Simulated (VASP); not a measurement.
# LiMg in VASP: a series of runs

LiMg is run at these levels: r2SCAN; tasks: relaxation of cell and atoms, single point.

Program: VASP 6.6.1. These are calculated values, not measurements. Logs are shortened: lines on timing, memory, paths and dates and some standing lists are left out, and cuts for length are marked.

### 1 The cell of the first run

Symmetry: Pm-3m, No. 221, cubic system. The conventional cell has a = 2.898 Å, b = 2.898 Å, c = 2.898 Å, α = 90.00°, β = 90.00°, γ = 90.00°. Li (site symmetry m-3m) has 8 Mg at 2.51 Å and 6 Li at 2.90 Å within 3.3 Å. Within 3.3 Å of Mg (site symmetry m-3m) lie 8 Li at 2.51 Å and 6 Mg at 2.90 Å.

### 2 Relaxation of cell and atoms, r2SCAN, target pressure 50 GPa, at which the enthalpy is minimised

Contents of POSCAR:

```
LiMg
1.0
    2.8977699680      0.0000000000      0.0000000000
    0.0000000000      2.8977699680      0.0000000000
    0.0000000000      0.0000000000      2.8976273175
Li Mg
1 1
Direct
    0.0000000000      0.0000000000      0.0000000000
    0.5000000000      0.5000000000      0.5000000000
```

Contents of INCAR.step1:

```
SYSTEM = LiMg
PREC = Accurate ; ENCUT = 600
ISMEAR = 0 ; SIGMA = 0.1
LREAL = .False. ; LASPH = .True.
NELM = 80 ; GGA = PE
ALGO = Normal ; EDIFF = 1E-4
LWAVE = .True. ; LCHARG = .False.
```

Contents of INCAR.step2:

```
SYSTEM = LiMg
PREC = Accurate ; ENCUT = 600
EDIFF = 1E-6 ; ISMEAR = 0
SIGMA = 0.1 ; LREAL = .False.
LASPH = .True. ; NELM = 80
ALGO = Normal ; ISIF = 3
LWAVE = .False. ; LCHARG = .False.
METAGGA = R2SCAN ; LMIXTAU = .True.
IBRION = 2 ; NSW = 70
EDIFFG = -0.008 ; PSTRESS = 500.0
ISTART = 1
```

Contents of KPOINTS:

```
Automatic mesh
0
Gamma
  14 14 14
  0 0 0
```

Potentials or basis: VASP PAW PBE potentials, release 64 (Li_sv, Mg).

The run is started by

```console
cat potpaw_PBE.64/Li_sv/POTCAR potpaw_PBE.64/Mg/POTCAR > POTCAR
cp INCAR.step1 INCAR
mpirun -np 1 vasp_std > vasp.out
cp INCAR.step2 INCAR
mpirun -np 1 vasp_std > vasp.out
```

OUTCAR:

```text
SYSTEM = LiMg
   PREC = Accurate
   ENCUT = 600
   EDIFF = 1E-6
   ISMEAR = 0
   LREAL = .False.
   LASPH = .True.
   NELM = 80
   ISIF = 3
   METAGGA = R2SCAN
   IBRION = 2
   NSW = 70
   EDIFFG = -0.008
   PSTRESS = 500.0
   ISTART = 1

 ion  position               nearest neighbor table
   1  0.000  0.000  0.000-   2 2.51   2 2.51   2 2.51   2 2.51   2 2.51   2 2.51   2 2.51   2 2.51

   2  0.500  0.500  0.500-   1 2.51   1 2.51   1 2.51   1 2.51   1 2.51   1 2.51   1 2.51   1 2.51

  LATTYP: Found a simple tetragonal cell.
 ALAT       =     2.8977699680
 C/A-ratio  =     0.9999507723

  Lattice vectors:

 A1 = (   2.8977699680,   0.0000000000,   0.0000000000)
 A2 = (   0.0000000000,   2.8977699680,   0.0000000000)
 A3 = (   0.0000000000,   0.0000000000,   2.8976273175)

Analysis of symmetry for initial positions (statically):
=====================================================================
 Subroutine PRICEL returns:
 Original cell was already a primitive cell.

 Routine SETGRP: Setting up the symmetry group for a
 simple tetragonal supercell.

 Subroutine GETGRP returns: Found 16 space group operations
 (whereof 16 operations were pure point group operations)
 out of a pool of 16 trial point group operations.

The static configuration has the point symmetry D_4h.

Analysis of symmetry for dynamics (positions and initial velocities):
=====================================================================
 Subroutine PRICEL returns:
 Original cell was already a primitive cell.

 Routine SETGRP: Setting up the symmetry group for a
 simple tetragonal supercell.

 Subroutine GETGRP returns: Found 16 space group operations
 (whereof 16 operations were pure point group operations)
 out of a pool of 16 trial point group operations.

The dynamic configuration has the point symmetry D_4h.

 Subroutine INISYM returns: Found 16 space group operations
 (whereof 16 operations are pure point group operations),
 and found     1 'primitive' translations

----------------------------------------------------------------------------------------

                                     Primitive cell

  volume of cell :      24.3316

  direct lattice vectors                    reciprocal lattice vectors
     2.897769968  0.000000000  0.000000000     0.345092955  0.000000000  0.000000000
     0.000000000  2.897769968  0.000000000     0.000000000  0.345092955  0.000000000
     0.000000000  0.000000000  2.897627318     0.000000000  0.000000000  0.345109944

  length of vectors
     2.897769968  2.897769968  2.897627318     0.345092955  0.345092955  0.345109944

  position of ions in fractional coordinates (direct lattice)
     0.000000000  0.000000000  0.000000000
     0.500000000  0.500000000  0.500000000

  ion indices of the primitive-cell ions
   primitive index   ion index
                 1           1
                 2           2

----------------------------------------------------------------------------------------

 KPOINTS: Automatic mesh

Automatic generation of k-mesh.
 Grid dimensions read from file:
 generate k-points for:   14   14   14

 Generating k-lattice:

  Cartesian coordinates                     Fractional coordinates (reciprocal lattice)
     0.024649497  0.000000000  0.000000000     0.071428571  0.000000000  0.000000000
     0.000000000  0.024649497  0.000000000     0.000000000  0.071428571  0.000000000
     0.000000000  0.000000000  0.024650710     0.000000000  0.000000000  0.071428571

  Length of vectors
     0.024649497  0.024649497  0.024650710

  Shift w.r.t. Gamma in fractional coordinates (k-lattice)
     0.000000000  0.000000000  0.000000000

 Subroutine IBZKPT returns following result:
 ===========================================

 Found    288 irreducible k-points:

 Following reciprocal coordinates:
            Coordinates               Weight
  0.000000  0.000000  0.000000      1.000000
  0.071429  0.000000  0.000000      4.000000
  0.142857  0.000000  0.000000      4.000000
  0.214286  0.000000  0.000000      4.000000
  0.285714  0.000000  0.000000      4.000000
  0.357143  0.000000  0.000000      4.000000
[... 16 lines left out ...]
  0.285714  0.214286  0.000000      8.000000
  0.357143  0.214286  0.000000      8.000000
 [... further k-points ...]
   k-points           NKPTS =    288   k-points in BZ     NKDIM =    288   number of bands    NBANDS=      6
   number of dos      NEDOS =    301   number of ions     NIONS =      2
   total plane-waves  NPLWV =  13824
   dimension x,y,z NGX =    24 NGY =   24 NGZ =   24
   dimension x,y,z NGXF=    48 NGYF=   48 NGZF=   48
   ions per type =               1   1
   NGX,Y,Z   is equivalent  to a cutoff of  13.77, 13.77, 13.77 a.u.
   NGXF,Y,Z  is equivalent  to a cutoff of  27.54, 27.54, 27.54 a.u.
 SYSTEM =  LiMg
   PREC   = accura    normal or accurate (medium, high low for compatibility)
   ISTART =      1    job   : 0-new  1-cont  2-samecut
   ICHARG =      0    charge: 1-file 2-atom 10-const
   ISPIN  =      1    spin polarized calculation?
   LNONCOLLINEAR =      F non collinear calculations
   LSORBIT =      F    spin-orbit coupling
   LASPH  =      T    aspherical Exc in radial PAW
   ENCUT  =  600.0 eV  44.10 Ry    6.64 a.u.   5.79  5.79  5.79*2*pi/ulx,y,z
   NELM   =     80;   NELMIN=  2; NELMDL=  0     # of ELM steps
   EDIFF  = 0.1E-05   stopping-criterion for ELM
   LREAL  =      F    real-space projection
   EDIFFG = -.8E-02   stopping-criterion for IOM
   NSW    =     70    number of steps for IOM
   IBRION =      2    ionic relax: 0-MD 1-quasi-New 2-CG
   NFREE  =      1    steps in history (QN), initial steepest desc. (CG)
   ISIF   =      3    stress and relaxation
   ISYM   =      2    0-nonsym 1-usesym 2-fastsym
   POTIM  = 0.5000    time-step for ionic-motion
   TEBEG  =    0.0;   TEEND  =   0.0 temperature during run
   PSTRESS=  500.0 pullay stress
   NELECT =       5.0000    total number of electrons
   NUPDOWN=      -1.0000    fix difference up-down
   EMIN   =  10.00;   EMAX   =-10.00  energy-range for DOS
   EFERMI =   0.00;   METHOD = LEGACY
   ISMEAR =     0;   SIGMA  =   0.10  broadening in eV -4-tet -1-fermi 0-gaus
   EFERMI_NEDOS =   21; number of points for ismear=-14 and -15
   IALGO  =     38    algorithm
   IMIX   =      4    mixing-type and parameters
     AMIX     =   0.40;   BMIX     =  1.00
     AMIX_MAG =   1.60;   BMIX_MAG =  1.00
  volume/ion in A,a.u.               =      12.17        82.10
  Fermi-wavevector in a.u.,A,eV,Ry     =   0.966069  1.825605 12.698166  0.933289
  Thomas-Fermi vector in A             =   2.095839
   LORBIT       =      0    0 simple, 1 ext, 2 COOP (PROOUT), +10 PAW based schemes
   METAGGA = R2SCAN    functional components
   LHFCALC =     F    Hartree Fock is set to
   AEXX    =    0.0000 exact exchange contribution
   IVDW    =     0    specifies the selected vdW correction
   LEPSILON=     F    determine dielectric tensor
   LRPA    =     F    only Hartree local field effects (RPA)
 conjugate gradient relaxation of ions
 non-spin polarized calculation
 Gauss-broadening in eV      SIGMA  =   0.10
  energy-cutoff  :      600.00
  volume of cell :       24.33
 maximum number of plane-waves:       840
 NGX is ok and might be reduce to    24
   NGX = 11   NGY = 11   NGZ = 11

--------------------------------------- Ionic step        1  -------------------------------------------

 number of electron       4.9999991 magnetization

 Free energy of the ion-electron system (eV)
  ---------------------------------------------------
  ext. energy  EPLUGINS =         0.00000000
  ---------------------------------------------------
  free energy    TOTEN  =        -5.50038074 eV

  energy without entropy =       -5.49532849  energy(sigma->0) =       -5.49785461

------------------------ aborting loop because EDIFF is reached ----------------------------------------

  FORCE on cell =-STRESS in cart. coord.  units (eV):
  Direction    XX          YY          ZZ          XY          YZ          ZX
  --------------------------------------------------------------------------------------
  -------------------------------------------------------------------------------------
  Total        5.2694183      5.2694183      5.2695380      0.0000000     -0.0000000      0.0000000
  in kB      346.9787835    346.9787835    346.9866638      0.0000000     -0.0000000      0.0000000
  external PRESSURE =    -153.0185897 kB  Pullay stress =     500.0000000 kB
[... 61 lines left out ...]
  enthalpy is  TOTEN    =         2.0463429599 eV   P V=        6.3866258530

--------------------------------------- Ionic step        3  -------------------------------------------

 number of electron       5.0000007 magnetization

 Free energy of the ion-electron system (eV)
  ---------------------------------------------------
  ext. energy  EPLUGINS =         0.00000000
  ---------------------------------------------------
  free energy    TOTEN  =        -4.91212108 eV

  energy without entropy =       -4.90720202  energy(sigma->0) =       -4.90966155

 E-fermi :   4.9237     XC(G=0): -10.6450

 val. band max:        4.9095031395   @ k =   0.2857   0.0714   0.3571
 cond. band min:       4.9383618483   @ k =   0.4286   0.4286   0.2143
 fundamental gap:      0.0288587088
 Fermi energy:         4.9237023260

 k-point     1 :       0.0000    0.0000    0.0000
  band No.  band energies     occupation
      1     -42.2999      2.00000
      2      -2.5740      2.00000
      3      12.7602      0.00000
      4      12.7611      0.00000
      5      13.3857      0.00000
      6      13.3857      0.00000

 k-point     2 :       0.0714    0.0000    0.0000
  band No.  band energies     occupation
      1     -42.2987      2.00000
      2      -2.4944      2.00000
      3      10.9778      0.00000
      4      12.8605      0.00000
      5      13.4652      0.00000
      6      13.4670      0.00000
[... 190 lines left out ...]
 k-point    24 :       0.3571    0.2143    0.0000
  band No.  band energies     occupation
      1     -42.2726      2.00000
      2       0.0884      2.00000
      3       4.6715      1.99964
      4      10.2664      0.00000
      5      14.9992      0.00000
      6      16.0402      0.00000

 [... further k-points ...]

------------------------ aborting loop because EDIFF is reached ----------------------------------------

  FORCE on cell =-STRESS in cart. coord.  units (eV):
  Direction    XX          YY          ZZ          XY          YZ          ZX
  --------------------------------------------------------------------------------------
  -------------------------------------------------------------------------------------
  Total        6.8741948      6.8741948      6.8744686      0.0000000      0.0000000      0.0000000
  in kB      498.8846251    498.8846251    498.9044956      0.0000000      0.0000000      0.0000000
  external PRESSURE =      -1.1087514 kB  Pullay stress =     500.0000000 kB
[... 17 lines left out ...]
  FREE ENERGIE OF THE ION-ELECTRON SYSTEM (eV)
  ---------------------------------------------------
  free  energy   TOTEN  =        -4.9121210753 eV

  energy  without entropy=       -4.9072020242  energy(sigma->0) =       -4.90966155

  enthalpy is  TOTEN    =         1.9774426544 eV   P V=        6.8895637296

 reached required accuracy - stopping structural energy minimisation
```

Run time: 4.4 min. Hardware: 1 thread of AMD EPYC 7R13, shared host; peak memory 0.21 GiB.

What came out:

| Quantity | Value |
| --- | --- |
| Free energy | -4.9121 eV |
| Relaxed volume | 11.04 Å³/atom |
| Relaxed cell | a = 2.805 Å, b = 2.805 Å, c = 2.805 Å, α = 90.00°, β = 90.00°, γ = 90.00° |
| Space group after relaxing (to 0.1 Å) | Pm-3m (No. 221) |
| Energy change on relaxing (the run minimises the enthalpy) | +294.1 meV/atom |
| Ionic steps | 3 |
| Pressure after relaxing | 49.9 GPa |
| Band gap on the k mesh | zero (an odd number of electrons rules out a gap without spin polarisation) |

Step by step:
```
step  energy change (eV)  largest force (eV/Å)  pressure (GPa)  volume (Å³)
   1              0.0000                0.0000           34.70        24.33
   2              1.1601                0.0000           64.14        20.47
   3              0.5883                0.0000           49.89        22.08
```

Final structure:
```xyz
2
Lattice="2.8053 0.0000 0.0000 0.0000 2.8053 0.0000 0.0000 0.0000 2.8052" Properties=species:S:1:pos:R:3 pbc="T T T"
Li    0.0000    0.0000    0.0000
Mg    1.4027    1.4027    1.4026
```

Caveat: the cutoff is under 1.25 times the usual one of these potentials, so pressure, stress and relaxed cells hold a basis-set (Pulay) error; the cell is relaxed towards a set pressure, so the run minimises the enthalpy, not the energy; the PAW data sets were made with another functional, which shifts forces and pressure a little.

### 3 Single point, r2SCAN (biaxial strain in the a-b plane: +4.0 %)

Contents of POSCAR:

```
LiMg
1.0
    3.5692443943      0.0000000000      0.0000000000
    0.0000000000      3.5692443943      0.0000000000
    0.0000000000      0.0000000000      3.3473629599
Li Mg
1 1
Direct
    0.0000000000      0.0000000000      0.0000000000
    0.5000000000      0.5000000000      0.5000000000
```

Contents of INCAR.step1:

```
SYSTEM = LiMg
PREC     = Accurate       ! precision mode
ENCUT    = 970            ! plane-wave cutoff, eV
ISMEAR   = 0              ! smearing method
SIGMA    = 0.1            ! smearing width, eV
LREAL    = .False.        ! projectors in reciprocal space
LASPH    = .True.         ! aspherical terms in the spheres
NELM     = 120            ! most SCF steps
NBANDS   = 14             ! bands
GGA      = PE             ! functional
ALGO     = Normal         ! electronic algorithm
EDIFF    = 1E-5           ! SCF threshold, eV
LWAVE    = .True.         ! write WAVECAR
LCHARG   = .False.        ! write CHGCAR
GGA_COMPAT= .False.
```

Contents of INCAR.step2:

```
SYSTEM = LiMg
PREC     = Accurate       ! precision mode
ENCUT    = 970            ! plane-wave cutoff, eV
EDIFF    = 1E-6           ! SCF threshold, eV
ISMEAR   = 0              ! smearing method
SIGMA    = 0.1            ! smearing width, eV
LREAL    = .False.        ! projectors in reciprocal space
LASPH    = .True.         ! aspherical terms in the spheres
NELM     = 120            ! most SCF steps
ALGO     = Normal         ! electronic algorithm
ISIF     = 2              ! what is computed and relaxed
LWAVE    = .False.        ! write WAVECAR
LCHARG   = .True.         ! write CHGCAR
METAGGA  = R2SCAN         ! meta-GGA
LMIXTAU  = .True.       
LELF     = .True.         ! ELF
LVHAR    = .True.       
NBANDS   = 14             ! bands
ISTART   = 1            
GGA_COMPAT= .False.
```

Contents of KPOINTS:

```
Automatic mesh
0
Gamma
  12 12 12
  0 0 0
```

Potentials or basis: VASP PAW PBE potentials, release 64 (Li_sv, Mg_sv).

The run is started by

```console
cat potpaw_PBE.64/Li_sv/POTCAR potpaw_PBE.64/Mg_sv/POTCAR > POTCAR
cp INCAR.step1 INCAR
mpirun -np 1 vasp_std > vasp.out
cp INCAR.step2 INCAR
mpirun -np 1 vasp_std > vasp.out
```

Run time: 9.5 min. Hardware: 1 thread of Intel Xeon Platinum 8488C (Sapphire Rapids), shared host; peak memory 0.41 GiB.

It converged, with:

```
Free energy            : -6.6701 eV
Pressure               : -1.4 GPa
Band gap on the k mesh : zero (an odd number of electrons rules out a gap without spin polarisation)
```

Stress tensor (GPa, compression positive):
```
-1.53  0.00  0.00
 0.00 -1.53  0.00
 0.00  0.00 -1.07
```

Levels at points of the mesh, in eV from the Fermi level:
```
           k point  band 4  band 5  band 6  band 7  band 8  band 9  band 10  band 11
(0.00, 0.00, 0.00)  -44.09  -44.09   -5.76    4.79    4.79    5.68     6.36     6.45
(0.50, 0.00, 0.00)  -44.09  -44.09   -3.56   -2.19    7.31    8.15     8.41     8.85
(0.50, 0.50, 0.00)  -44.09  -44.09   -0.81   -0.81   -0.02    2.06    11.37    12.53
(0.00, 0.00, 0.50)  -44.09  -44.09   -3.07   -1.93    7.62    7.62     8.55     8.65
(0.50, 0.00, 0.50)  -44.09  -44.09   -0.54   -0.42    0.59    2.33    10.31    11.18
(0.50, 0.50, 0.50)  -44.09  -44.09    2.42    2.44    2.47    2.47     2.77     2.77
```

Caveat: the cell differs from its parent crystal (biaxial strain in the a-b plane: +4.0 %); the PAW data sets were made with another functional, which shifts forces and pressure a little.

(Continued in part 2 of 2.)

The gap in the log of VASP goes by the Fermi energy; the results here count the filled bands.